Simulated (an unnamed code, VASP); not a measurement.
# CaH2O2 (Portlandite) in two plane-wave programs, part 2 of 2

Wanted: the spread between two codes on one cell, functional and k mesh. The cell is taken from a series of runs on this material, whose earlier steps may have relaxed, scaled, displaced or heated it; both programs get it as it stands.

VASP 6.6.1 and the unnamed code.

So far. Step 2 (VASP: single point, HSE06): The run ends at a pressure of -0.48 GPa, with forces up to 0.71 eV/Å.

### 3. The unnamed code: single point, HSE06

Level of this step: the unnamed code beside VASP: Kohn-Sham DFT, plane waves, HSE06 (unnamed code).

The unnamed code runs on its default PAW (the set named soft_2) files.

The same cell, functional and mesh now go to the unnamed code, which takes its cutoff from its data sets.

input.yaml reads:

```yaml
crystal:
  lattice:
    - [3.589, 0.0, 0.0]
    - [-1.7945, 3.1081651742, 0.0]
    - [0.0, 0.0, 4.911]
  atoms:
    - { symbol: Ca, position: [0.0, 0.0, 0.0] }
    - { symbol: H, position: [0.3333333333, 0.6666666667, 0.5697504016] }
    - { symbol: H, position: [0.6666666667, 0.3333333333, 0.4302495984] }
    - { symbol: O, position: [0.3333333333, 0.6666666667, 0.7682643583] }
    - { symbol: O, position: [0.6666666667, 0.3333333333, 0.2317356417] }
kpoints:
  mp_grid: { grid: [6, 6, 4] }
  band_path:
    path:
      - [0.0, 0.0, 0.0]
      - [0.5, 0.0, 0.0]
      - [0.33333333, 0.33333333, 0.0]
      - [0.0, 0.0, 0.5]
      - [0.5, 0.0, 0.5]
      - [0.33333333, 0.33333333, 0.5]
    npoints: 1
hamiltonian:
  xc: hse06
scf:
  occupations: { method: fixed }
  n_extra_bands: 5
output:
  eigenvalues: true
  write_density: true
  write_potential: true
  elf: true
  volumetric_format: npy
```

On the command line:

```bash
$ dft run input.yaml --threads 3 --pin off --max-ram 92160MiB --backend cuda --events-out ev --progress --plain --runs-dir out --devices 1 --max-vram 13GiB
```

Numbers of over 12 decimals in the logs are rounded to 6 here.

The program printed:

```text
scf.n_extra_bands = 5 over 12 filled bands (N_el = 24.0): the run solves 17 bands
GPUs: using 1 of 1 available (devices: 1).
Engine: dft, x86_64-unknown-linux-gnu
Pseudopotentials: kind: paw
Pseudopotential: Ca, paw, valence charge 10, recommended cutoff 420 eV (normal), Ca.paw
Pseudopotential: H, paw, valence charge 1, recommended cutoff 420 eV (normal), H.paw
Pseudopotential: O, paw, valence charge 6, recommended cutoff 420 eV (normal), O.paw
Functional definition: HSE06
  parameter a = 0.25
  parameter omega = 0.11/bohr
  exchange = pbe_x - a*pbe_x_sr(omega) + a*exact_x_sr(omega)
  correlation = pbe_c
davidson cushion auto → on  (no smearing: the cushion is to keep the highest requested band from converging to the state above it; pin scf.eigensolver.cushion to override)
device memory: the entry about to start is reckoned to put 0.6 GiB on a device that reports 47.0 GiB free (of which the cap on the GPU budget leaves the run 13.0 GiB)
GPU FFT provider: cuFFT
GPU libraries: cuBLAS 13.8.2, cuFFT 12.4.0, cuSOLVER 12.3.4
Crystal: 5 atoms, lattice volume = 54.783 Å³
Basis set: ecut = 420 eV, 1055 PW (Γ)
Bands: 17, of which v1, the nominal top of the filled ones, is band 12 counted from 1 (11 counted from 0)
Symmetry: 12 space group operations
Space group: P-3m1 (ITA 164), of the structure as read, at distance tolerance 3.8e-5 Å
k-points: 24 of 144
Non-local potential: Ca, projectors of the file, l = 0: 3, l = 1: 2, l = 2: 2
Non-local potential: H, projectors of the file, l = 0: 2, l = 1: 1
Non-local potential: O, projectors of the file, l = 0: 2, l = 1: 2, l = 2: 1
PAW form: soft (Blöchl's): semilocal exchange-correlation on the pseudo side does not see the compensation charge
PAW frozen core: Ca, regenerated for the run's functional, and the local potential with it (the file was generated under x = pbe(κ = 0.804, μ = 0.219515), c = pbe(β = 0.066725))
PAW frozen core: O, regenerated for the run's functional, and the local potential with it (the file was generated under x = pbe(κ = 0.804, μ = 0.219515), c = pbe(β = 0.066725))
PAW one-centre angular grid: Ca, 110 points (default); XC on 64 Gauss nodes
PAW one-centre angular grid: H, 110 points (default); XC on 64 Gauss nodes
PAW one-centre angular grid: O, 110 points (default); XC on 96 Gauss nodes
Initial density: superposition of atomic densities (neutral atoms: chi_scale 0, normalization atom), corrected by the library's trained network
Initial wavefunctions: pseudopotential atomic-orbital guess
GPU buffer pool allocated for 20736 grid points (all kernels)
GPU transforms: local potential and band sums: pruned to the plane-wave sphere, on 24×24×36
Functional: x = pbe(κ = 0.804, μ = 0.219515), c = pbe(β = 0.066725), warm-up for x = pbe(κ = 0.804, μ = 0.219515) + 0.25 (exact − pbe) at short range (hse, ω = 0.207870 Å⁻¹), c = pbe(β = 0.066725); HSE06 as pw.x's `hse` composes it (authors' and Libxc's form: `xc: wpbeh`)
SCF iter   1: F=—  HF=-2987.955006 eV  |F-HF|=—  |Δ(HF+E_count)|=         —  Δρ=9.80e-4  dr2=1.38e-4  ethr=1.77e-3  ⟨swp⟩=2.1  Hψ=3185  notcnv=0
preconditioner: auto → none  [insulator: Δε(μ)=4.188 eV  Ē_g=17.031 eV  n_scr=8 (ndim 8)  ℏωp=23.5 eV  f_vac=0.055]
SCF iter   2: F=-2987.955618 eV  HF=-2987.955810 eV  |F-HF|=1.91e-4  |Δ(HF+E_count)|=   8.04e-4  Δρ=4.85e-4  dr2=2.92e-5  ethr=5.75e-7  ⟨swp⟩=4.6  Hψ=1400  notcnv=0  defer=5
SCF 1 stopped early in 2 iterations: F = -2987.955618 eV  dr2 = 2.92e-5
  greatest PAW one-centre occupation: 0.995 electrons in one spin orbital (limit 2), on the Ca atom at site 0 (counted from 0), in its partial waves of l = 0
device memory: the entry about to start is reckoned to put 1.3 GiB on a device that reports 54.1 GiB free (of which the cap on the GPU budget leaves the run 13.0 GiB)
GPU FFT provider: cuFFT
GPU libraries: cuBLAS 13.8.2, cuFFT 12.4.0, cuSOLVER 12.3.4
Initial density: handed on by an earlier stage of this run
Initial wavefunctions: those handed on with the density
GPU buffer pool allocated for 20736 grid points (all kernels)
GPU transforms: local potential and band sums: pruned to the plane-wave sphere, on 24×24×36
Functional: x = pbe(κ = 0.804, μ = 0.219515) + 0.25 (exact − pbe) at short range (hse, ω = 0.207870 Å⁻¹), c = pbe(β = 0.066725); HSE06 as pw.x's `hse` composes it (authors' and Libxc's form: `xc: wpbeh`)
Exchange kernel: α = 0.2500, screened, ω = 0.2079 Å⁻¹, Wigner–Seitz truncation, v(0) = 1045.6339 eV·Å³, q-mesh 6×6×4, nearest image of the exchange supercell L = 19.64 Å, pair-density grid 18×18×24, without the augmentation charges, whose exchange is taken in its separable form by FFT convolution over the k-point mesh (sized by the pseudopotential files, 24×24×36 at the most), smooth part of the exact exchange by density-matrix convolution in up to 2.23 GiB of GPU memory as planned if the GPU has room (build and FFT work areas not counted)
Frozen-core exchange: fock
SCF iter   1: F=—  HF=-2988.481888 eV  |F-HF|=—  |Δ(HF+E_count)|=         —  Δρ=6.83e-3  dr2=3.24e-2  ethr=1.22e-6  ⟨swp⟩=8.2  Hψ=2373  notcnv=0
preconditioner: auto → none  [insulator: Δε(μ)=5.965 eV  Ē_g=19.760 eV  n_scr=8 (ndim 8)  ℏωp=23.5 eV  f_vac=0.055]
SCF iter   2: F=—  HF=-2988.472193 eV  |F-HF|=—  |Δ(HF+E_count)|=   9.69e-3  Δρ=4.89e-3  dr2=5.44e-3  ethr=1.22e-6  ⟨swp⟩=5.0  Hψ=1744  notcnv=0
SCF iter   3: F=—  HF=-2988.479258 eV  |F-HF|=—  |Δ(HF+E_count)|=   7.06e-3  Δρ=1.98e-3  dr2=1.74e-3  ethr=1.22e-6  ⟨swp⟩=4.9  Hψ=1536  notcnv=0
SCF iter   4: F=—  HF=-2988.478680 eV  |F-HF|=—  |Δ(HF+E_count)|=   5.79e-4  Δρ=6.37e-4  dr2=2.02e-4  ethr=1.22e-6  ⟨swp⟩=4.0  Hψ=1282  notcnv=0
iter 5 solved again at ethr=2.32e-9 eV; its pass at ethr=6.49e-7 eV (dr2=5.56e-7 eV) is discarded
SCF iter   5: F=—  HF=-2988.478637 eV  |F-HF|=—  |Δ(HF+E_count)|=   4.28e-5  Δρ=5.49e-5  dr2=3.71e-5  ethr=2.32e-9  ⟨swp⟩=4.5  Hψ=2480  notcnv=0
eigensolver tolerance schedule calibrated: the retry pair's looser diagonalisation under-reported the residual by θ = 0.47 (0.19/decade); ethr = c·dr2/N_el runs at the constant in force after the calibration composes with the one it found (an armed cap, an earlier calibration), c = 2.8e-2
SCF iter   6: F=—  HF=-2988.478981 eV  |F-HF|=—  |Δ(HF+E_count)|=   3.45e-4  Δρ=4.71e-4  dr2=1.05e-4  ethr=1.20e-9  ⟨swp⟩=6.9  Hψ=2030  notcnv=0  defer=8
SCF iter   7: F=-2988.478948 eV  HF=-2988.478948 eV  |F-HF|=3.46e-8  |Δ(HF+E_count)|=   3.32e-5  Δρ=1.68e-5  dr2=7.21e-7  ethr=1.20e-9  ⟨swp⟩=5.7  Hψ=1917  notcnv=0  defer=1
SCF 2 stopped early in 7 iterations: F = -2988.478948 eV  dr2 = 7.21e-7
  greatest PAW one-centre occupation: 0.996 electrons in one spin orbital (limit 2), on the Ca atom at site 0 (counted from 0), in its partial waves of l = 0
hybrid outer 1: dexx = +9.824e-3 eV, tail = 1.69e-5 eV
GPU FFT provider: cuFFT
GPU libraries: cuBLAS 13.8.2, cuFFT 12.4.0, cuSOLVER 12.3.4
GPU buffer pool allocated for 20736 grid points (all kernels)
GPU transforms: local potential and band sums: pruned to the plane-wave sphere, on 24×24×36
Exchange kernel: α = 0.2500, screened, ω = 0.2079 Å⁻¹, Wigner–Seitz truncation, v(0) = 1045.6339 eV·Å³, q-mesh 6×6×4, nearest image of the exchange supercell L = 19.64 Å, pair-density grid 18×18×24, without the augmentation charges, whose exchange is taken in its separable form by FFT convolution over the k-point mesh (sized by the pseudopotential files, 24×24×36 at the most), smooth part of the exact exchange by density-matrix convolution in up to 2.23 GiB of GPU memory as planned if the GPU has room (build and FFT work areas not counted)
Frozen-core exchange: fock
SCF iter   1: F=—  HF=-2988.479013 eV  |F-HF|=—  |Δ(HF+E_count)|=         —  Δρ=4.13e-5  dr2=6.09e-7  ethr=3.52e-7  ⟨swp⟩=4.1  Hψ=1083  notcnv=0
preconditioner: auto → none  [insulator: Δε(μ)=5.922 eV  Ē_g=19.686 eV  n_scr=8 (ndim 8)  ℏωp=23.5 eV  f_vac=0.064]
SCF iter   2: F=-2988.479013 eV  HF=-2988.479013 eV  |F-HF|=1.60e-8  |Δ(HF+E_count)|=   1.89e-8  Δρ=1.98e-5  dr2=9.21e-8  ethr=1.85e-9  ⟨swp⟩=4.4  Hψ=1402  notcnv=0
SCF 3 converged in 2 iterations: F = -2988.479013 eV  dr2 = 9.21e-8
hybrid outer 2: dexx = +2.167e-7 eV, tail = 2.05e-7 eV, Δε = 1.18e-3 eV (about 1.53e-4 eV left of the loop's levels)
the search or the solves at the SCF's close seem to have found levels that the self-consistency loop had missed (the run counts 1). By its estimate they hold under 1e-12 electrons; where the run keeps them, the occupations were computed again with them
device memory: the entry about to start is reckoned to put 0.3 GiB on a device that reports 48.6 GiB free (of which the cap on the GPU budget leaves the run 13.0 GiB)
NSCF: frozen V_eff on 6 k-points
hybrid SCF converged: 2 outer / 9 inner (+2 warm-up), last move |dexx| = 2.17e-7 eV, tail = 2.05e-7 eV
Stability not checked: this state was not tested for a lower state beside it, because the functional holds exact exchange (a hybrid, or Hartree-Fock), whose exchange loop this test does not read (fock_operator; see scf.lower_state_search)
Free energy (F): -2988.479013 eV
Frozen-core exchange: fock
Harris-Foulkes:  -2988.479013 eV  (|F-HF|=1.60e-8)
Internal energy: -2988.479013 eV  (E = F + TS)
E sigma→0 (E₀):  -2988.479013 eV
Fermi energy:    1.627068 eV
--- Per-component energies (eV) ---
  E_band       = -252.520440
  E_kinetic    = 661.199087
  E_local      = -1675.135099  (includes V_loc(G=0)·N_el)
  E_nonlocal   = 160.642676
  E_hartree    = 585.861955
  E_xc         = -243.704474
  E_vxc        = -305.437545  (∫ρ·V_xc dr)
  E_exx        = -71.672488  (= α·E_x^exact, valence–valence)
  E_paw        = -1166.146542  (= ΣΔE_a)
  E_vpaw       = -122.166338  (= ΣTr[D̂ρ^β])
  E_aug_tail   = 0.002450  (compensation charges beyond the density's cutoff)
  E_ewald      = -1239.321034
  E_core_change = -0.205545  (= ΣΔE_core)
  E_smearing   = -0.000000  (= −TS)
  E_closure    = 0.000000  (closes the sum)
  Σ components = -2988.479013   (vs F -2988.479013, Δ=-4.55e-13)
--- Band table (eV; the first three rows and the last of 24) ---
  k-point 0: bands = [... 8 lower, 0.4510, 0.4510, 1.6271, 1.6271, 7.5490, 11.4287, 11.7862, 11.8983, ... 1 higher]
  k-point 1: bands = [... 8 lower, 0.5229, 0.5229, 1.5331, 1.5331, 8.2155, 11.1293, 11.7998, 11.7998, ... 1 higher]
  k-point 2: bands = [... 8 lower, 0.6107, 0.6107, 1.4236, 1.4236, 9.1551, 10.8686, 11.7061, 11.7061, ... 1 higher]
  k-point 23: bands = [... 8 lower, 0.5297, 0.5297, 0.5370, 0.7799, 11.7754, 11.7754, 12.1711, 12.7064, ... 1 higher]
```

Wall time 32 s (1 × NVIDIA H100 80GB HBM3 (shared by up to 6 runs) with 3 threads of AMD EPYC 7R13 (Zen 3), shared host); peak memory 1.3 GiB.

### 4. Differences

Known differences besides the potentials themselves: exact exchange at q = 0 is treated differently, which shows on coarse meshes; VASP keeps PBE cores, the unnamed code makes them for the functional; fixed occupations in the unnamed code, narrow Gaussian smearing in VASP; the cutoff is 420 eV in the unnamed code and 520 eV in VASP; VASP takes a coarser grid for exact exchange (PRECFOCK = Fast). Total energies have different zeros and are not compared.

The two programs side by side:

```
              quantity  unnamed  VASP  difference
gap on the k mesh (eV)   5.922  5.893      +0.029
```

A gap on the mesh is an upper bound, since the band edges may lie between its points.

### 5. Results

| Item | Value |
| --- | --- |
| difference in gap on the k mesh (single point, HSE06) | 0.029 eV |

**Reading.** The difference in gap on the k mesh is 0.029 eV (single point, HSE06), within the 0.08 eV picked in this series as the mark of a large difference. How closely two codes agree says nothing of how well the functional describes the real material.

[Lines on the potential files, build, host, timing and source positions are cut from VASP's logs without a mark.]

[Logs are printed without paths, hosts, clocks, repeated set-up lines and the standing remarks that a program may print on its own settings, such as how far it seeks lower states.]

[Hosts, paths, dates, database ids (printed as entryN), source tags and the programs' standing remarks are cut or masked in the printed files.]

[VASP runs that did not converge can be left out without a line of their own.]
